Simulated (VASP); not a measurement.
# FeP: the relaxed cell at several levels, part 3 of 4

Aim: relax FeP at several levels and hold each cell against experiment. The start is a cell from a database of measured crystal structures.

VASP 6.6.1, plane waves and PAW; the level of theory is named at each step.

So far. Step 2 (Relaxation with LDA): It ends with a largest force of 0.009 eV/Å and a pressure of 0.08 GPa. The volume lies -7.2 % from that of the database's start, which holds the thermal and zero-point expansion of its experiment. LDA is known to overbind. The conventional cell has a = 5.065, b = 3.000 and c = 5.675 Å. Step 3 (Relaxation with PBEsol): It ends at 10.95 Å³/atom, -5.8 % from the start, with 0.00 GPa left. The conventional cell has a = 5.100, b = 3.009 and c = 5.708 Å.

**4. Relaxation with r2SCAN**

This step: r2SCAN, spin-polarised from a ferromagnetic start; plane waves and PAW (Fe, P) (VASP 6.6.1).

r2SCAN adds the kinetic-energy density, costs more than a GGA and is run with LASPH.

Input file INCAR:

```
SYSTEM = FeP
PREC = Accurate
ENCUT = 520
EDIFF = 1E-06
NELM = 100
ISMEAR = -1
SIGMA = 0.05
LREAL = .FALSE.
ALGO = Normal
METAGGA = R2SCAN
LASPH = .TRUE.
NBANDS = 45
ISPIN = 2
MAGMOM = 3 3 3 3 0 0 0 0
LMAXMIX = 4
LORBIT = 11
LWAVE = .FALSE.
LCHARG = .FALSE.
KPAR = 8
IBRION = 2
NSW = 60
ISIF = 3
EDIFFG = -0.01
```

Input file POSCAR:

```
FeP
1.0
    5.1870000000      0.0000000000      0.0000000000
    0.0000000000      3.0930000000      0.0000000000
    0.0000000000      0.0000000000      5.7930000000
Fe P
4 4
Direct
    0.9950000000      0.7500000000      0.2000000000
    0.0050000000      0.2500000000      0.8000000000
    0.5050000000      0.2500000000      0.7000000000
    0.4950000000      0.7500000000      0.3000000000
    0.8100000000      0.7500000000      0.5700000000
    0.1900000000      0.2500000000      0.4300000000
    0.6900000000      0.2500000000      0.0700000000
    0.3100000000      0.7500000000      0.9300000000
```

Input file KPOINTS:

```
Automatic mesh
0
Gamma
5 9 5
0 0 0
```

PAW data sets: Fe and P (PBE family, release 64).

Launch:

```sh
$ mpirun -np 8 vasp_std
```

Output:

```text
[banner, memory and clock lines left out]
running    8 mpi-ranks, on    1 nodes
[...]
[... a notice as in an earlier step ...]

 [... a notice as in an earlier step ...]

 LDA part: xc-table for (None), standard interpolation
 POSCAR, INCAR and KPOINTS ok, starting setup
[...]
entering main loop
       N       E                     dE             d eps       ncg     rms          rms(c)
DAV:   1     0.390637311576E+03    0.39064E+03   -0.22166E+04  8100   0.136E+03
DAV:   2    -0.636548906200E+02   -0.45429E+03   -0.42227E+03  8120   0.332E+02
DAV:   3    -0.106289662193E+03   -0.42635E+02   -0.39223E+02  9149   0.117E+02
DAV:   4    -0.108272244833E+03   -0.19826E+01   -0.19476E+01 10640   0.239E+01
[...]
DAV:  17    -0.965564736979E+02   -0.69446E-05   -0.14238E-05 12279   0.387E-02    0.140E-02
DAV:  18    -0.965564757217E+02   -0.20238E-05   -0.48442E-06  8414   0.237E-02    0.558E-03
DAV:  19    -0.965564762805E+02   -0.55884E-06   -0.74842E-07  5105   0.102E-02
   1 F= -.96556476E+02 E0= -.96545062E+02  d E =-.965565E+02  mag=     2.1440
[... from here on, the cycles between the ionic steps are left out ...]
   2 F= -.96469156E+02 E0= -.96459443E+02  d E =0.873202E-01  mag=     1.9192
   3 F= -.96679520E+02 E0= -.96669483E+02  d E =-.123044E+00  mag=     2.0355
   4 F= -.96679537E+02 E0= -.96669517E+02  d E =-.123061E+00  mag=     2.0336
   5 F= -.96687378E+02 E0= -.96677611E+02  d E =-.784079E-02  mag=     2.0160
   6 F= -.96689884E+02 E0= -.96680357E+02  d E =-.103474E-01  mag=     1.9994
   7 F= -.96691727E+02 E0= -.96682336E+02  d E =-.184301E-02  mag=     1.9828
   8 F= -.96691740E+02 E0= -.96682365E+02  d E =-.185564E-02  mag=     1.9810
   9 F= -.96691812E+02 E0= -.96682563E+02  d E =-.718255E-04  mag=     1.9662
  10 F= -.96692041E+02 E0= -.96682735E+02  d E =-.301470E-03  mag=     1.9731
  11 F= -.96692039E+02 E0= -.96682727E+02  d E =-.298993E-03  mag=     1.9736
  12 F= -.96692161E+02 E0= -.96682836E+02  d E =-.122404E-03  mag=     1.9750
 trial-energy change:   -0.000122  1 .order   -0.000125   -0.000191   -0.000060
 step:   1.4155(harm=  1.4155)  dis= 0.00153  next Energy=   -96.692178 (dE=-0.139E-03)
 reached required accuracy - stopping structural energy minimisation
```

The job ended after 11 min (8 MPI ranks of Intel Xeon 6975P-C (Granite Rapids), shared host; peak memory 3.9 GiB).

Parts of OUTCAR (step 4):

```text
  Total       -0.0081573      0.0168828     -0.0209048     -0.0000000      0.0000000      0.0000000
  in kB       -0.1465970      0.3034055     -0.3756870     -0.0000000      0.0000000      0.0000000
  external PRESSURE =      -0.0729595 kB  Pullay stress =       0.0000000 kB

 POSITION                                       TOTAL-FORCE (eV/Angst)
 -----------------------------------------------------------------------------------
      0.00329      2.28483      1.14940         0.007459      0.000000     -0.001173
      5.12390      0.76161      4.55825        -0.007459     -0.000000      0.001173
      2.56031      0.76161      4.00323        -0.007459     -0.000000     -0.001173
      2.56689      2.28483      1.70442         0.007459      0.000000      0.001173
      4.15201      2.28483      3.23936        -0.004848     -0.000000      0.003230
      0.97519      0.76161      2.46829         0.004848      0.000000     -0.003230
      3.53878      0.76161      0.38554         0.004848      0.000000      0.003230
      1.58841      2.28483      5.32212        -0.004848     -0.000000     -0.003230
 -----------------------------------------------------------------------------------
    total drift:                                0.000000     -0.000000     -0.000000

  FREE ENERGIE OF THE ION-ELECTRON SYSTEM (eV)
  ---------------------------------------------------
  free  energy   TOTEN  =       -96.6921613603 eV

  energy  without entropy=      -96.6735102415  energy(sigma->0) =      -96.68283580

 magnetization (x)
# of ion       s       p       d       tot
------------------------------------------
    1        0.006  -0.000   0.548   0.553
    2        0.006  -0.000   0.548   0.553
    3        0.006  -0.000   0.548   0.553
    4        0.006  -0.000   0.548   0.553
    5       -0.003  -0.021   0.000  -0.023
    6       -0.003  -0.021   0.000  -0.023
    7       -0.003  -0.021   0.000  -0.023
    8       -0.003  -0.021   0.000  -0.023
--------------------------------------------------
tot          0.014  -0.084   2.190   2.120

[... 2 parts as in an earlier step ...]

[... 2 further parts left out ...]
[key lines of the parts left out:]
E-fermi :   9.7410
```

Relaxation path:

```
step  energy less that of the first step (eV)  largest force (eV/Å)  pressure (GPa)  volume (Å³)
   1                                   0.0000                0.3198           -8.96        92.94
   2                                   0.0873                0.2746           14.82        84.47
   3                                  -0.1230                0.1848            0.11        89.11
   4                                  -0.1231                0.1823            0.30        89.03
   5                                  -0.1309                0.1117            0.21        89.07
   6                                  -0.1334                0.0480            0.14        89.10
   7                                  -0.1353                0.0316           -0.29        89.25
   8                                  -0.1353                0.0310           -0.36        89.26
   9                                  -0.1353                0.0095            0.46        88.97
  10                                  -0.1356                0.0161            0.11        89.11
  11                                  -0.1356                0.0176            0.09        89.12
  12                                  -0.1357                0.0076           -0.01        89.15
```

```
conventional cell, symmetrised  before  after  change
                         a (Å)   5.187  5.127  -1.2 %
                         b (Å)   3.093  3.046  -1.5 %
                         c (Å)   5.793  5.708  -1.5 %
              volume (Å³/atom)   11.62  11.14  -4.1 %
```

The atoms that moved most (Å, as changes of fractional coordinates times the final cell):

```
atom      dx     dy      dz  length
 Fe2  -0.029  0.000  -0.008   0.030
 Fe1   0.029  0.000   0.008   0.030
 Fe4   0.029  0.000  -0.008   0.030
 Fe3  -0.029  0.000   0.008   0.030
  P6   0.001  0.000   0.014   0.014
  P7   0.001  0.000  -0.014   0.014
  P5  -0.001  0.000  -0.014   0.014
  P8  -0.001  0.000   0.014   0.014
```

The relaxed structure:

```cif
data_structure
_symmetry_space_group_name_H-M 'P 1'
_symmetry_Int_Tables_number 1
_cell_length_a 5.1272
_cell_length_b 3.0464
_cell_length_c 5.7077
_cell_angle_alpha 90.000
_cell_angle_beta 90.000
_cell_angle_gamma 90.000
_cell_volume 89.15
loop_
_atom_site_label
_atom_site_type_symbol
_atom_site_fract_x
_atom_site_fract_y
_atom_site_fract_z
_atom_site_occupancy
Fe1 Fe 0.00064 0.75000 0.20138 1
Fe2 Fe 0.99936 0.25000 0.79862 1
Fe3 Fe 0.49936 0.25000 0.70138 1
Fe4 Fe 0.50064 0.75000 0.29862 1
P5 P 0.80980 0.75000 0.56755 1
P6 P 0.19020 0.25000 0.43245 1
P7 P 0.69020 0.25000 0.06755 1
P8 P 0.30980 0.75000 0.93245 1
```

It ends at 11.14 Å³/atom, -4.1 % from the start, with -0.01 GPa left. The conventional cell has a = 5.127, b = 3.046 and c = 5.708 Å.

**5. Relaxation with r2SCAN + rVV10**

This step: r2SCAN with rVV10, spin-polarised from a ferromagnetic start; plane waves and PAW (Fe, P) (VASP 6.6.1).

LUSE_VDW switches on a nonlocal correlation term for dispersion.

Edit INCAR of step 4 so:

```diff
@@ -10,2 +10,6 @@
 METAGGA = R2SCAN
+LUSE_VDW = .TRUE.
+IVDW_NL = 2
+BPARAM = 11.95
+CPARAM = 0.0093
 LASPH = .TRUE.
```

POSCAR is that of step 4.

KPOINTS is that of step 4.

Launch:

```sh
$ mpirun -np 8 vasp_std
```

Output:

```text
[banner, memory and clock lines left out]
running    8 mpi-ranks, on    1 nodes
[...]
[... a notice as in an earlier step ...]

|                                                                             |
|               ----> ADVICE to this user running VASP <----                  |
|                                                                             |
|     You have switched on vdW-DFT.                                           |
|     This routine was written and supplied by Jiri Klimes. We recommend      |
|     that you carefully read and cite the following publications:            |
|       J. Klimes, D.R. Bowler, A. Michelides                                 |
|          J. Phys.: Cond Matt. 22 022201 (2010)                              |
|       J. Klimes, D.R. Bowler, A. Michelides                                 |
|          Phys. Rev. B. 83, 195131 (2011)                                    |
|     and references therein.                                                 |
[...]
Total rVV10 correction in eV:      0.8460011    63.0812787
Total rVV10 correction in eV:      0.8460011    63.0812787
   1 F= -.95709754E+02 E0= -.95698327E+02  d E =-.957098E+02  mag=     2.1452
[... from here on, the cycles between the ionic steps are left out ...]
   2 F= -.95584580E+02 E0= -.95574829E+02  d E =0.125174E+00  mag=     1.8920
   3 F= -.95860904E+02 E0= -.95850960E+02  d E =-.151150E+00  mag=     2.0268
   4 F= -.95860937E+02 E0= -.95851012E+02  d E =-.151183E+00  mag=     2.0247
   5 F= -.95868778E+02 E0= -.95859170E+02  d E =-.784002E-02  mag=     2.0058
   6 F= -.95871248E+02 E0= -.95861922E+02  d E =-.103105E-01  mag=     1.9887
   7 F= -.95872752E+02 E0= -.95863562E+02  d E =-.150393E-02  mag=     1.9720
   8 F= -.95872751E+02 E0= -.95863566E+02  d E =-.150258E-02  mag=     1.9714
   9 F= -.95872865E+02 E0= -.95863801E+02  d E =-.114081E-03  mag=     1.9554
  10 F= -.95873058E+02 E0= -.95863942E+02  d E =-.307648E-03  mag=     1.9628
  11 F= -.95873056E+02 E0= -.95863937E+02  d E =-.305806E-03  mag=     1.9631
  12 F= -.95873165E+02 E0= -.95864038E+02  d E =-.108798E-03  mag=     1.9643
 trial-energy change:   -0.000109  1 .order   -0.000110   -0.000167   -0.000053
 step:   1.4147(harm=  1.4147)  dis= 0.00142  next Energy=   -95.873179 (dE=-0.122E-03)
 reached required accuracy - stopping structural energy minimisation
```

Elapsed: 13 min, on 8 MPI ranks; peak memory 5.3 GiB.

OUTCAR, selected parts (step 5):

```text
  Total       -0.0022649      0.0102494     -0.0159745      0.0000000      0.0000000      0.0000000
  in kB       -0.0409288      0.1852141     -0.2886718      0.0000000      0.0000000      0.0000000
  external PRESSURE =      -0.0481288 kB  Pullay stress =       0.0000000 kB

 POSITION                                       TOTAL-FORCE (eV/Angst)
 -----------------------------------------------------------------------------------
      0.00095      2.27843      1.14628         0.007773      0.000000     -0.000739
      5.11961      0.75948      4.55328        -0.007773     -0.000000      0.000739
      2.55933      0.75948      3.99606        -0.007773     -0.000000     -0.000739
      2.56123      2.27843      1.70350         0.007773      0.000000      0.000739
      4.14743      2.27843      3.23414        -0.004831     -0.000000      0.002935
      0.97313      0.75948      2.46542         0.004831      0.000000     -0.002935
      3.53341      0.75948      0.38436         0.004831      0.000000      0.002935
      1.58715      2.27843      5.31520        -0.004831     -0.000000     -0.002935
 -----------------------------------------------------------------------------------
    total drift:                                0.000000      0.000000      0.000000

  FREE ENERGIE OF THE ION-ELECTRON SYSTEM (eV)
  ---------------------------------------------------
  free  energy   TOTEN  =       -95.8731651634 eV

  energy  without entropy=      -95.8549117386  energy(sigma->0) =      -95.86403845

 magnetization (x)
# of ion       s       p       d       tot
------------------------------------------
    1        0.006  -0.000   0.544   0.550
    2        0.006  -0.000   0.544   0.550
    3        0.006  -0.000   0.544   0.550
    4        0.006  -0.000   0.544   0.550
    5       -0.003  -0.020   0.000  -0.023
    6       -0.003  -0.020   0.000  -0.023
    7       -0.003  -0.020   0.000  -0.023
    8       -0.003  -0.020   0.000  -0.023
--------------------------------------------------
tot          0.014  -0.082   2.176   2.108

[... 2 parts as in an earlier step ...]

[... 2 further parts left out ...]
[key lines of the parts left out:]
E-fermi :   9.8154
```

Step by step:

```
step  energy less that of the first step (eV)  largest force (eV/Å)  pressure (GPa)  volume (Å³)
   1                                   0.0000                0.3091          -10.08        92.94
   2                                   0.1252                0.3193           17.39        83.44
   3                                  -0.1512                0.1755            0.04        88.70
   4                                  -0.1512                0.1721            0.22        88.62
   5                                  -0.1590                0.1036            0.20        88.62
   6                                  -0.1615                0.0443            0.17        88.61
   7                                  -0.1630                0.0307           -0.34        88.77
   8                                  -0.1630                0.0301           -0.35        88.77
   9                                  -0.1631                0.0125            0.38        88.50
  10                                  -0.1633                0.0166            0.09        88.62
  11                                  -0.1633                0.0176            0.07        88.63
  12                                  -0.1634                0.0078            0.00        88.66
```

```
conventional cell, symmetrised  before  after  change
                         a (Å)   5.187  5.121  -1.3 %
                         b (Å)   3.093  3.038  -1.8 %
                         c (Å)   5.793  5.700  -1.6 %
              volume (Å³/atom)   11.62  11.08  -4.6 %
```

The atoms that moved most (Å, as changes of fractional coordinates times the final cell):

```
atom      dx     dy      dz  length
 Fe3  -0.027  0.000   0.006   0.027
 Fe1   0.027  0.000   0.006   0.027
 Fe4   0.027  0.000  -0.006   0.027
 Fe2  -0.027  0.000  -0.006   0.027
  P7   0.000  0.000  -0.015   0.015
  P6   0.000  0.000   0.015   0.015
  P8   0.000  0.000   0.015   0.015
  P5   0.000  0.000  -0.015   0.015
```

Final coordinates:

```cif
data_structure
_symmetry_space_group_name_H-M 'P 1'
_symmetry_Int_Tables_number 1
_cell_length_a 5.1206
_cell_length_b 3.0379
_cell_length_c 5.6996
_cell_angle_alpha 90.000
_cell_angle_beta 90.000
_cell_angle_gamma 90.000
_cell_volume 88.66
loop_
_atom_site_label
_atom_site_type_symbol
_atom_site_fract_x
_atom_site_fract_y
_atom_site_fract_z
_atom_site_occupancy
Fe1 Fe 0.00019 0.75000 0.20112 1
Fe2 Fe 0.99981 0.25000 0.79888 1
Fe3 Fe 0.49981 0.25000 0.70112 1
Fe4 Fe 0.50019 0.75000 0.29888 1
P5 P 0.80996 0.75000 0.56744 1
P6 P 0.19004 0.25000 0.43256 1
P7 P 0.69004 0.25000 0.06744 1
P8 P 0.30996 0.75000 0.93256 1
```

It ends at 11.08 Å³/atom, -4.6 % from the start, with 0.00 GPa left. The conventional cell has a = 5.121, b = 3.038 and c = 5.700 Å. Against plain r2SCAN, the dispersion term moves a by -0.1 %, b by -0.3 % and c by -0.1 %.

**6. Relaxation with rev-vdW-DF2**

This step: rev-vdW-DF2, spin-polarised from a ferromagnetic start; plane waves and PAW (Fe, P) (VASP 6.6.1).

rev-vdW-DF2 revises the exchange of vdW-DF2 for solids.

Edit INCAR of step 5 so:

```diff
@@ -9,7 +9,8 @@
 ALGO = Normal
-METAGGA = R2SCAN
+GGA = MK
+AGGAC = 0
 LUSE_VDW = .TRUE.
-IVDW_NL = 2
-BPARAM = 11.95
-CPARAM = 0.0093
+PARAM1 = 0.1234
+PARAM2 = 0.711357
+ZAB_VDW = -1.8867
 LASPH = .TRUE.
```

POSCAR is that of step 5.

KPOINTS is that of step 5.

Launch:

```sh
$ mpirun -np 8 vasp_std
```

Output:

```text
[banner, memory and clock lines left out]
running    8 mpi-ranks, on    1 nodes
[...]
[... a notice as in an earlier step ...]

 [... a notice as in an earlier step ...]

 [... a notice as in an earlier step ...]

 LDA part: xc-table for (Slater+PW92), standard interpolation
 POSCAR, INCAR and KPOINTS ok, starting setup
[...]
entering main loop
       N       E                     dE             d eps       ncg     rms          rms(c)
DAV:   1     0.429166218565E+03    0.42917E+03   -0.21373E+04  8100   0.131E+03
DAV:   2    -0.878782526767E+01   -0.43795E+03   -0.40699E+03  8120   0.320E+02
DAV:   3    -0.490965476450E+02   -0.40309E+02   -0.36987E+02  9146   0.111E+02
DAV:   4    -0.510382582388E+02   -0.19417E+01   -0.19090E+01 10619   0.231E+01
[...]
DAV:  14    -0.468606753860E+02   -0.18771E-05   -0.13888E-05 11590   0.300E-02    0.229E-02
DAV:  15    -0.468606789686E+02   -0.35827E-05   -0.34410E-06  8498   0.203E-02    0.826E-03
DAV:  16    -0.468606783336E+02    0.63499E-06   -0.53042E-07  5265   0.799E-03
   1 F= -.46860678E+02 E0= -.46842871E+02  d E =-.468607E+02  mag=     1.5382
[... from here on, the cycles between the ionic steps are left out ...]
   2 F= -.46812904E+02 E0= -.46796358E+02  d E =0.477741E-01  mag=     1.3573
   3 F= -.46935344E+02 E0= -.46918270E+02  d E =-.746656E-01  mag=     1.4492
   4 F= -.46935351E+02 E0= -.46918290E+02  d E =-.746728E-01  mag=     1.4475
   5 F= -.46940076E+02 E0= -.46923654E+02  d E =-.472473E-02  mag=     1.4424
   6 F= -.46942322E+02 E0= -.46926685E+02  d E =-.697043E-02  mag=     1.4350
   7 F= -.46943746E+02 E0= -.46928789E+02  d E =-.142430E-02  mag=     1.4238
   8 F= -.46943765E+02 E0= -.46928897E+02  d E =-.144347E-02  mag=     1.4222
   9 F= -.46943708E+02 E0= -.46929004E+02  d E =0.570566E-04  mag=     1.4155
  10 F= -.46943870E+02 E0= -.46929069E+02  d E =-.104485E-03  mag=     1.4194
[...]
reached required accuracy - stopping structural energy minimisation
```

The job ended after 7.5 min (8 MPI ranks; peak memory 5.9 GiB; 59 min of CPU time).

Parts of OUTCAR (step 6):

```text
  Total        0.0363444      0.0173352     -0.0062068     -0.0000000      0.0000000      0.0000000
  in kB        0.6470677      0.3086318     -0.1105051     -0.0000000      0.0000000      0.0000000
  external PRESSURE =       0.2817314 kB  Pullay stress =       0.0000000 kB

 POSITION                                       TOTAL-FORCE (eV/Angst)
 -----------------------------------------------------------------------------------
      5.13535      2.28528      1.15960         0.005895     -0.000000     -0.006336
      0.00543      0.76176      4.58543        -0.005895      0.000000      0.006336
      2.57582      0.76176      4.03211        -0.005895      0.000000     -0.006336
      2.56496      2.28528      1.71292         0.005895     -0.000000      0.006336
      4.15429      2.28528      3.26166        -0.001272      0.000000      0.003347
      0.98649      0.76176      2.48337         0.001272     -0.000000     -0.003347
      3.55688      0.76176      0.38914         0.001272     -0.000000      0.003347
      1.58390      2.28528      5.35588        -0.001272      0.000000     -0.003347
 -----------------------------------------------------------------------------------
    total drift:                               -0.000000      0.000000     -0.000000

  FREE ENERGIE OF THE ION-ELECTRON SYSTEM (eV)
  ---------------------------------------------------
  free  energy   TOTEN  =       -46.9438695063 eV

  energy  without entropy=      -46.9142688992  energy(sigma->0) =      -46.92906920

 magnetization (x)
# of ion       s       p       d       tot
------------------------------------------
    1        0.003   0.000   0.377   0.380
    2        0.003   0.000   0.377   0.380
    3        0.003   0.000   0.377   0.380
    4        0.003   0.000   0.377   0.380
    5       -0.002  -0.012   0.000  -0.014
    6       -0.002  -0.012   0.000  -0.014
    7       -0.002  -0.012   0.000  -0.014
    8       -0.002  -0.012   0.000  -0.014
--------------------------------------------------
tot          0.007  -0.049   1.507   1.466

[... 2 parts as in an earlier step ...]

[... 2 further parts left out ...]
[key lines of the parts left out:]
E-fermi :   9.5021
```

Spin moment in the PAW sphere by atom:

```
atom  spin moment in the PAW sphere (μB)
 Fe1                               0.380
 Fe2                               0.380
 Fe3                               0.380
 Fe4                               0.380
  P5                              -0.014
  P6                              -0.014
  P7                              -0.014
  P8                              -0.014
```

It ends at 11.25 Å³/atom, -3.2 % from the start, with 0.03 GPa left. The conventional cell has a = 5.141, b = 3.047 and c = 5.745 Å.

[end of part 3 of 4]

[Lines on the potential files, build, host, timing and source positions are cut from VASP's logs without a mark.]

[Logs are printed without paths, hosts, clocks, repeated set-up lines and the standing remarks that a program may print on its own settings, such as how far it seeks lower states.]

[Hosts, paths, dates, database ids (printed as entryN), source tags and the programs' standing remarks are cut or masked in the printed files.]

[A measured line is paired with the nearest computed mode of its activity, which favours agreement.]

[In band tables of VASP the shares of atoms and orbitals are scaled to a sum of 1 inside the atoms' spheres.]
